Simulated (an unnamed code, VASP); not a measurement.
**Te2Pt (Moncheite): VASP beside the unnamed code**

Wanted: the spread between two codes on one cell, functional and k mesh. The cell is taken from a series of runs on this material, whose earlier steps may have relaxed, scaled, displaced or heated it; both programs get it as it stands.

Calculated with the unnamed code; plane waves, with VASP 6.6.1 beside it; PBEsol.

### Step 1. Set-up

Symmetry: P-3m1, No. 164, trigonal system. Conventional cell: a = 4.010 Å, b = 4.010 Å, c = 5.201 Å, α = 90.00°, β = 90.00°, γ = 120.00°. Te has 3 Pt at 2.66 Å nearest. Nearest to Pt lie 6 Te at 2.66 Å. Farther neighbours and most contacts between anions are not listed.

Structure file:

```
Te Pt
1.0
     4.01000    0.00000    0.00000
    -2.00500    3.47276    0.00000
     0.00000    0.00000    5.20100
Te Pt
2 1
Direct
  0.33333 0.66667 0.25000
  0.66667 0.33333 0.75000
  0.00000 0.00000 0.00000
```

### Step 2. VASP: relaxation of cell and atoms, PBEsol

The relaxed volume is the usual yardstick between codes: in a stiff, nearly cubic crystal its relative difference is about their pressure difference at one cell divided by the bulk modulus.

Lines of VASP's logs that name or quote its potential files are left out.

Input file INCAR:

```
SYSTEM = Te2Pt
PREC = Accurate
ENCUT = 500
EDIFF = 1E-07
NELM = 120
ISMEAR = 0
SIGMA = 0.1
LREAL = .FALSE.
ALGO = Normal
GGA = PS
NBANDS = 17
LASPH = .TRUE.
LORBIT = 11
LWAVE = .FALSE.
LCHARG = .FALSE.
ISIF = 3
IBRION = 2
NSW = 80
EDIFFG = -0.005
GGA_COMPAT = .FALSE.
NELMIN = 4
KPAR = 2
```

Input file POSCAR:

```
Te2Pt
1.0
    4.0100000000      0.0000000000      0.0000000000
   -2.0050000000      3.4727620000      0.0000000000
    0.0000000000      0.0000000000      5.2010000000
Te Pt
2 1
Direct
    0.3333333813      0.6666667627      0.2500000000
    0.6666666187      0.3333332373      0.7500000000
    0.0000000000      0.0000000000      0.0000000000
```

Input file KPOINTS:

```
Automatic mesh
0
Gamma
6 6 4
0 0 0
```

The projector-augmented-wave data sets are Te and Pt (PBE family, release 64).

Launch:

```bash
> mpirun -np 2 vasp_std
```

Numbers of over 12 decimals in the logs are rounded to 6 here.

Log:

```text
[banner, memory and clock lines left out]
running    2 mpi-ranks, on    1 nodes
 distrk:  each k-point on    1 cores,    2 groups
 distr:  one band on    1 cores,    1 groups

 POSCAR found type information on POSCAR TePt
 POSCAR found :  2 types and       3 ions
|                                                                             |
|               ----> ADVICE to this user running VASP <----                  |
|                                                                             |
|     You enforced a specific xc type in the INCAR file but a different       |
|     [... a line on the potential file left out ...]
|     I HOPE YOU KNOW WHAT YOU ARE DOING!                                     |
|                                                                             |

 LDA part: xc-table for (Slater+PW92), standard interpolation
 POSCAR, INCAR and KPOINTS ok, starting setup
 FFT: planning ... GRIDC
 FFT: planning ... GRID_SOFT
 FFT: planning ... GRID
 WAVECAR not read
 entering main loop
       N       E                     dE             d eps       ncg     rms          rms(c)
DAV:   1     0.101721590090E+03    0.10172E+03   -0.92597E+03   824   0.107E+03
DAV:   2    -0.115818881811E+02   -0.11330E+03   -0.11018E+03  1072   0.198E+02
DAV:   3    -0.156542210534E+02   -0.40723E+01   -0.40433E+01   988   0.389E+01
DAV:   4    -0.157045279460E+02   -0.50307E-01   -0.50298E-01  1040   0.468E+00
DAV:   5    -0.157056025194E+02   -0.10746E-02   -0.10746E-02  1044   0.604E-01    0.145E+01
DAV:   6    -0.153557576448E+02    0.34984E+00   -0.25486E+00   851   0.136E+01    0.932E+00
DAV:   7    -0.152463850883E+02    0.10937E+00   -0.59534E-01   853   0.730E+00    0.397E+00
DAV:   8    -0.152115725154E+02    0.34813E-01   -0.75016E-02   861   0.233E+00    0.921E-01
DAV:   9    -0.152101752826E+02    0.13972E-02   -0.86778E-03   924   0.734E-01    0.364E-01
DAV:  10    -0.152101734843E+02    0.17983E-05   -0.76989E-04   982   0.190E-01    0.751E-02
DAV:  11    -0.152101642999E+02    0.91845E-05   -0.86075E-05   923   0.698E-02    0.515E-02
DAV:  12    -0.152101611117E+02    0.31882E-05   -0.83604E-06   887   0.210E-02    0.293E-02
DAV:  13    -0.152101611794E+02   -0.67689E-07   -0.21730E-06   907   0.924E-03    0.503E-03
DAV:  14    -0.152101607825E+02    0.39689E-06   -0.13717E-06   884   0.979E-03    0.177E-03
DAV:  15    -0.152101607914E+02   -0.89158E-08   -0.83063E-08   425   0.186E-03
   1 F= -.15210161E+02 E0= -.15208109E+02  d E =-.152102E+02
[... from here on, the cycles between the ionic steps are left out ...]
   2 F= -.15151516E+02 E0= -.15148980E+02  d E =0.586448E-01
   6 F= -.15260450E+02 E0= -.15258162E+02  d E =-.105643E-01
   7 F= -.15262277E+02 E0= -.15259993E+02  d E =-.182626E-02
   8 F= -.15262828E+02 E0= -.15260539E+02  d E =-.237822E-02
   9 F= -.15262833E+02 E0= -.15260605E+02  d E =-.462181E-05
  10 F= -.15263291E+02 E0= -.15261034E+02  d E =-.462891E-03
  11 F= -.15263291E+02 E0= -.15261034E+02  d E =-.462673E-03
  12 F= -.15263336E+02 E0= -.15261091E+02  d E =-.449378E-04
  13 F= -.15263354E+02 E0= -.15261132E+02  d E =-.624892E-04
  14 F= -.15263358E+02 E0= -.15261130E+02  d E =-.666424E-04
  15 F= -.15263357E+02 E0= -.15261135E+02  d E =0.338258E-06
 trial-energy change:    0.000000  1 .order    0.000001   -0.000011    0.000013
 step:   0.5384(harm=  0.4686)  dis= 0.00021  next Energy=   -15.263361 (dE=-0.281E-05)
 bond charge predicted
       N       E                     dE             d eps       ncg     rms          rms(c)
DAV:   1    -0.152633684396E+02   -0.11039E-04   -0.19545E-04   867   0.103E-01    0.186E-02
DAV:   2    -0.152633630285E+02    0.54111E-05   -0.39381E-05   890   0.565E-02    0.103E-02
DAV:   3    -0.152633612673E+02    0.17612E-05   -0.44858E-06   848   0.200E-02    0.640E-03
DAV:   4    -0.152633608031E+02    0.46426E-06   -0.75540E-07   870   0.444E-03    0.211E-03
DAV:   5    -0.152633606087E+02    0.19433E-06   -0.15651E-07   412   0.277E-03    0.193E-03
DAV:   6    -0.152633605533E+02    0.55442E-07   -0.25972E-08   408   0.116E-03
  16 F= -.15263361E+02 E0= -.15261135E+02  d E =-.277464E-05
 curvature:  -0.26 expect dE=-0.817E-06 dE for cont linesearch -0.677E-07
 trial: gam= 0.00000 g(F)=  0.367E-09 g(S)=  0.308E-05 ort =-0.171E-05 (trialstep = 0.956E+00)
 search vector abs. value=  0.309E-05
 reached required accuracy - stopping structural energy minimisation
```

From OUTCAR (step 2):

```text
ion  position               nearest neighbor table
   1  0.333  0.667  0.250-   3 2.66   3 2.66   3 2.66   2 3.48   2 3.48   2 3.48   2 3.48   2 3.48
                             2 3.48
   2  0.667  0.333  0.750-   3 2.66   3 2.66   3 2.66   1 3.48   1 3.48   1 3.48   1 3.48   1 3.48
                             1 3.48
   3  0.000  0.000  0.000-   1 2.66   2 2.66   2 2.66   1 2.66   2 2.66   1 2.66

  LATTYP: Found a hexagonal cell.
 ALAT       =     4.0100000000
 C/A-ratio  =     1.2970074813

 Subroutine GETGRP returns: Found 12 space group operations
 (whereof 12 operations were pure point group operations)

The static configuration has the point symmetry D_3d.

 Found     24 irreducible k-points:

   k-points           NKPTS =     24   k-points in BZ     NKDIM =     24   number of bands    NBANDS=     17

   dimension x,y,z NGX =    30 NGY =   30 NGZ =   40
   dimension x,y,z NGXF=    60 NGYF=   60 NGZF=   80

   ENCUT  =  500.0 eV  36.75 Ry    6.06 a.u.   7.31  7.31  9.48*2*pi/ulx,y,z

   NELECT =      22.0000    total number of electrons

 k-points in reciprocal lattice and weights: Automatic mesh
   0.00000000  0.00000000  0.00000000       0.007
   0.16666667  0.00000000  0.00000000       0.042
   0.33333333 -0.00000000  0.00000000       0.042
   0.50000000  0.00000000  0.00000000       0.021
   0.16666667  0.16666667  0.00000000       0.042
   0.33333333  0.16666667  0.00000000       0.083
   0.33333333  0.33333333  0.00000000       0.014
   0.00000000  0.00000000  0.25000000       0.014
   0.16666667  0.00000000  0.25000000       0.042
[...]
0.33333333  0.16666667  0.50000000       0.083
   0.33333333  0.33333333  0.50000000       0.014

 average (electrostatic) potential at core
       1 -86.3713       2 -86.3713       3 -65.9367

 E-fermi :   8.6387

 k-point     1 :       0.0000    0.0000    0.0000
  band No.  band energies     occupation
    ...
      6       4.8580      2.00000
      7       4.8580      2.00000
      8       5.9522      2.00000
      9       8.1389      2.00000
     10       8.1389      2.00000
     11       9.5660      0.00000
     12       9.5660      0.00000
     13      10.2001      0.00000
     14      11.1782      0.00000
     15      12.7991      0.00000
    ...

 k-point     2 :       0.1667    0.0000    0.0000
  band No.  band energies     occupation
    ...
      7       4.7334      2.00000
      8       5.5510      2.00000
      9       6.7862      2.00000
     10       7.3528      2.00000
     11       8.3295      1.99999
     12      10.1931      0.00000
     13      10.4547      0.00000
     14      12.4830      0.00000
     15      13.4086      0.00000
     16      14.9966      0.00000
    ...

 k-point     3 :       0.3333   -0.0000    0.0000
  band No.  band energies     occupation
    ...
      7       4.6500      2.00000
      8       5.1178      2.00000
      9       6.0510      2.00000
     10       6.1620      2.00000
     11       6.7394      2.00000
     12       9.4821      0.00000
     13      10.9437      0.00000
     14      12.3627      0.00000
     15      14.1900      0.00000
     16      14.7170      0.00000
    ...

  Total        0.0034121      0.0034121      0.0129819      0.0000000      0.0000000      0.0000000
  in kB        0.0749556      0.0749556      0.2851780      0.0000000      0.0000000      0.0000000
  external PRESSURE =       0.1450298 kB  Pullay stress =       0.0000000 kB

  energy-cutoff  :      500.00
  volume of cell :       72.93
      direct lattice vectors                 reciprocal lattice vectors
     4.037497706  0.000000000 -0.000000000     0.247678159  0.142997046  0.000000000
    -2.018748853  3.496575714 -0.000000000    -0.000000000  0.285994093  0.000000000
     0.000000000 -0.000000000  5.166262025     0.000000000  0.000000000  0.193563547

 POSITION                                       TOTAL-FORCE (eV/Angst)
 -----------------------------------------------------------------------------------
     -0.00000      2.33105      1.34946         0.000000      0.000000     -0.000062
      2.01875      1.16552      3.81681         0.000000     -0.000000      0.000062
      0.00000      0.00000      0.00000        -0.000000      0.000000      0.000000
 -----------------------------------------------------------------------------------
    total drift:                               -0.000000      0.000000      0.000000

  FREE ENERGIE OF THE ION-ELECTRON SYSTEM (eV)
  ---------------------------------------------------
  free  energy   TOTEN  =       -15.2633605533 eV

  energy  without entropy=      -15.2589099968  energy(sigma->0) =      -15.26113528

 reached required accuracy - stopping structural energy minimisation

 total charge
# of ion       s       p       d       tot
------------------------------------------
    1        1.397   1.854   0.073   3.324
    2        1.397   1.854   0.073   3.324
    3        0.670   0.638   8.094   9.401
--------------------------------------------------
tot          3.464   4.346   8.240  16.049

[... 3 further parts left out ...]
```

The run keeps the 12 symmetry operations of its start, so it cannot find a distortion of lower symmetry.

### Step 3. The unnamed code: relaxation of cell and atoms, PBEsol

The unnamed code runs on its PAW soft_1 files.

The same cell, functional, mesh and smearing now go to the unnamed code, which takes its cutoff from its data sets.

Input file input.yaml:

```yaml
crystal:
  lattice:
    - [4.01, 0.0, 0.0]
    - [-2.005, 3.4727618692, 0.0]
    - [0.0, 0.0, 5.201]
  atoms:
    - { symbol: Te, position: [0.3333333333, 0.6666666667, 0.25] }
    - { symbol: Te, position: [0.6666666667, 0.3333333333, 0.75] }
    - { symbol: Pt, position: [0.0, 0.0, 0.0] }
kpoints:
  mp_grid: { grid: [6, 6, 4] }
hamiltonian:
  xc: pbesol
  pseudopotentials: { kind: paw, paw: { folder: soft_1 }, xc_functional: pbe }
scf:
  occupations: { method: gaussian, width: 0.1 }
output:
  forces: true
  stress: true
  eigenvalues: true
relax:
  adjacent_minimum: "off"
  f_tol: 0.05
  max_steps: 80
  cell: { stress_tol: 0.5 }
```

Launch:

```bash
> dft run input.yaml --threads 4 --pin off --max-ram 8192MiB --backend cpu --events-out ev --progress --plain --runs-dir out
```

Log:

```text
The last accepted step is kept in <dir> (removed where the run ends without a failure and the disk answers)
Engine: dft, x86_64-unknown-linux-gnu
Pseudopotentials: kind: paw
Pseudopotential: Te, paw, valence charge 16, recommended cutoff 420 eV (normal), soft_1/Te.paw
Pseudopotential: Pt, paw, valence charge 18, recommended cutoff 420 eV (normal), soft_1/Pt.paw
Functional definition: PBEsol
  exchange = pbesol_x
  correlation = pbesol_c
Crystal: 3 atoms, lattice volume = 72.428 Å³
Basis set: ecut = 420 eV, 1409 PW (Γ), exchange–correlation on 54×54×72 points (8 copies of the dense FFT grid, shifted against one another)
Bands: 30, of which v1, the nominal top of the filled ones, is band 25 counted from 1 (24 counted from 0)
Symmetry: 12 space group operations
Space group: P-3m1 (ITA 164), of the structure as read, at distance tolerance 4.2e-5 Å
k-points: 24 of 144
Non-local potential: Te, projectors of the file, l = 0: 2, l = 1: 2, l = 2: 2, l = 3: 1
Non-local potential: Pt, projectors of the file, l = 0: 3, l = 1: 2, l = 2: 2, l = 3: 1
PAW form: soft (Blöchl's): semilocal exchange-correlation on the pseudo side does not see the compensation charge
PAW frozen core: Te, regenerated for the run's functional, and the local potential with it (the file was generated under x = pbe(κ = 0.804, μ = 0.219515), c = pbe(β = 0.066725))
PAW frozen core: Pt, regenerated for the run's functional, and the local potential with it (the file was generated under x = pbe(κ = 0.804, μ = 0.219515), c = pbe(β = 0.066725))
[...]
E_nonlocal   = 342.083745
  E_hartree    = 2372.321977
  E_xc         = -475.870256
  E_vxc        = -477.096636  (∫ρ·V_xc dr)
  E_paw        = -18531.833883  (= ΣΔE_a)
  E_vpaw       = -1110.383104  (= ΣTr[D̂ρ^β])
  E_aug_tail   = 0.001257  (compensation charges beyond the density's cutoff)
  E_ewald      = -5696.609764
  E_core_change = 1.036654  (= ΣΔE_core)
  E_smearing   = -0.004278  (= −TS)
  E_closure    = -0.000000  (closes the sum)
  Σ components = -26189.816923   (vs F -26189.816923, Δ=0.00e0)
--- Forces (eV/Å), atoms counted from 1 ---
  atom   1  Te     0.00000000    -0.00000000    -0.01849947
  atom   2  Te     0.00000000     0.00000000     0.01849947
  atom   3  Pt     0.00000000     0.00000000     0.00000000
  max |Σ_I F_I| component: 4.63e-18 eV/Å
--- Stress (GPa, compression-positive) ---
       -0.051784      -0.000000       0.000000
       -0.000000      -0.051784      -0.000000
        0.000000      -0.000000      -0.108876
  P = ⅓ Tr σ = -0.0708 GPa (-0.708 kbar)
--- Band table (eV; the first three rows and the last of 24) ---
  k-point 0: bands = [... 21 lower, 11.0128, 13.2050, 13.2050, 14.6328, 14.6328, 15.2454, 16.2687, 17.8610, ... 1 higher]
  k-point 1: bands = [... 21 lower, 11.0927, 12.7786, 12.7786, 13.8206, 15.2801, 15.2801, 16.8228, 18.7979, ... 1 higher]
  k-point 2: bands = [... 21 lower, 11.3840, 12.2879, 12.4698, 12.4698, 15.9318, 15.9318, 17.8086, 18.7188, ... 1 higher]
  k-point 23: bands = [... 21 lower, 9.6586, 10.2049, 10.9977, 10.9977, 16.2281, 16.2281, 19.5166, 20.4306, ... 1 higher]
--- Relaxed structure (4 steps of the walk, 3 accepted, 1 SCFs on fresh bases) ---
  F+E_penalty+E_count = -26189.81692295 eV   max|allowed force component| = 1.850e-2 eV/Å   (the final SCF, on the basis selected at the relaxed cell)
  cell:  # Å, volume = 73.1003 Å³
    - [4.038051, 0, 0]
    - [-2.019025, 3.497054, 2.961696582653912e-19]
    - [0, 4.435600397209366e-19, 5.176604]
  atoms:
    - { symbol: Te, position: [0.333333, 0.666667, 0.261000] }
    - { symbol: Te, position: [0.666667, 0.333333, 0.739000] }
    - { symbol: Pt, position: [0, 0, 0] }
```

The job ended after 11 s (4 threads of AMD EPYC (Zen 3), shared host; peak memory 0.42 GiB).

### Step 4. Side by side

Known differences besides the potentials themselves: the data sets hold 50 valence electrons in the unnamed code (on its PAW soft_1 files) and 22 in VASP; the cutoff is 420 eV in the unnamed code and 500 eV in VASP; the unnamed code makes its cores anew for this functional, VASP keeps those of its PBE data sets. Total energies have different zeros and are not compared.

The two programs side by side:

| quantity | unnamed code | VASP | difference |
| --- | --- | --- | --- |
| volume (Å³) | 73.10 | 72.93 | +0.23 % |
| edge a after relaxation, in the typed setting (Å) | 4.038 | 4.037 | +0.01 % |
| edge c after relaxation, in the typed setting (Å) | 5.177 | 5.166 | +0.20 % |

### Step 5. Outcome

* difference in volume (relaxation of cell and atoms, PBEsol): 0.23 %

In words: The difference in volume is 0.23 % (relaxation of cell and atoms, PBEsol), within the 1.2 % picked in this series as the mark of a large difference, as far as the stopping tolerances let one tell. The data sets hold unlike numbers of valence electrons (50 in the unnamed code and 22 in VASP), so part of the differences may come from the potentials. Such differences can come from data sets, numerical settings and the points named under the comparisons, not from the functional's error against experiment.

[Lines on the potential files, build, host, timing and source positions are cut from VASP's logs without a mark.]

[Logs are printed without paths, hosts, clocks, repeated set-up lines and the standing remarks that a program may print on its own settings, such as how far it seeks lower states.]

[Hosts, paths, dates, database ids (printed as entryN), source tags and the programs' standing remarks are cut or masked in the printed files.]

[VASP runs that did not converge can be left out without a line of their own.]
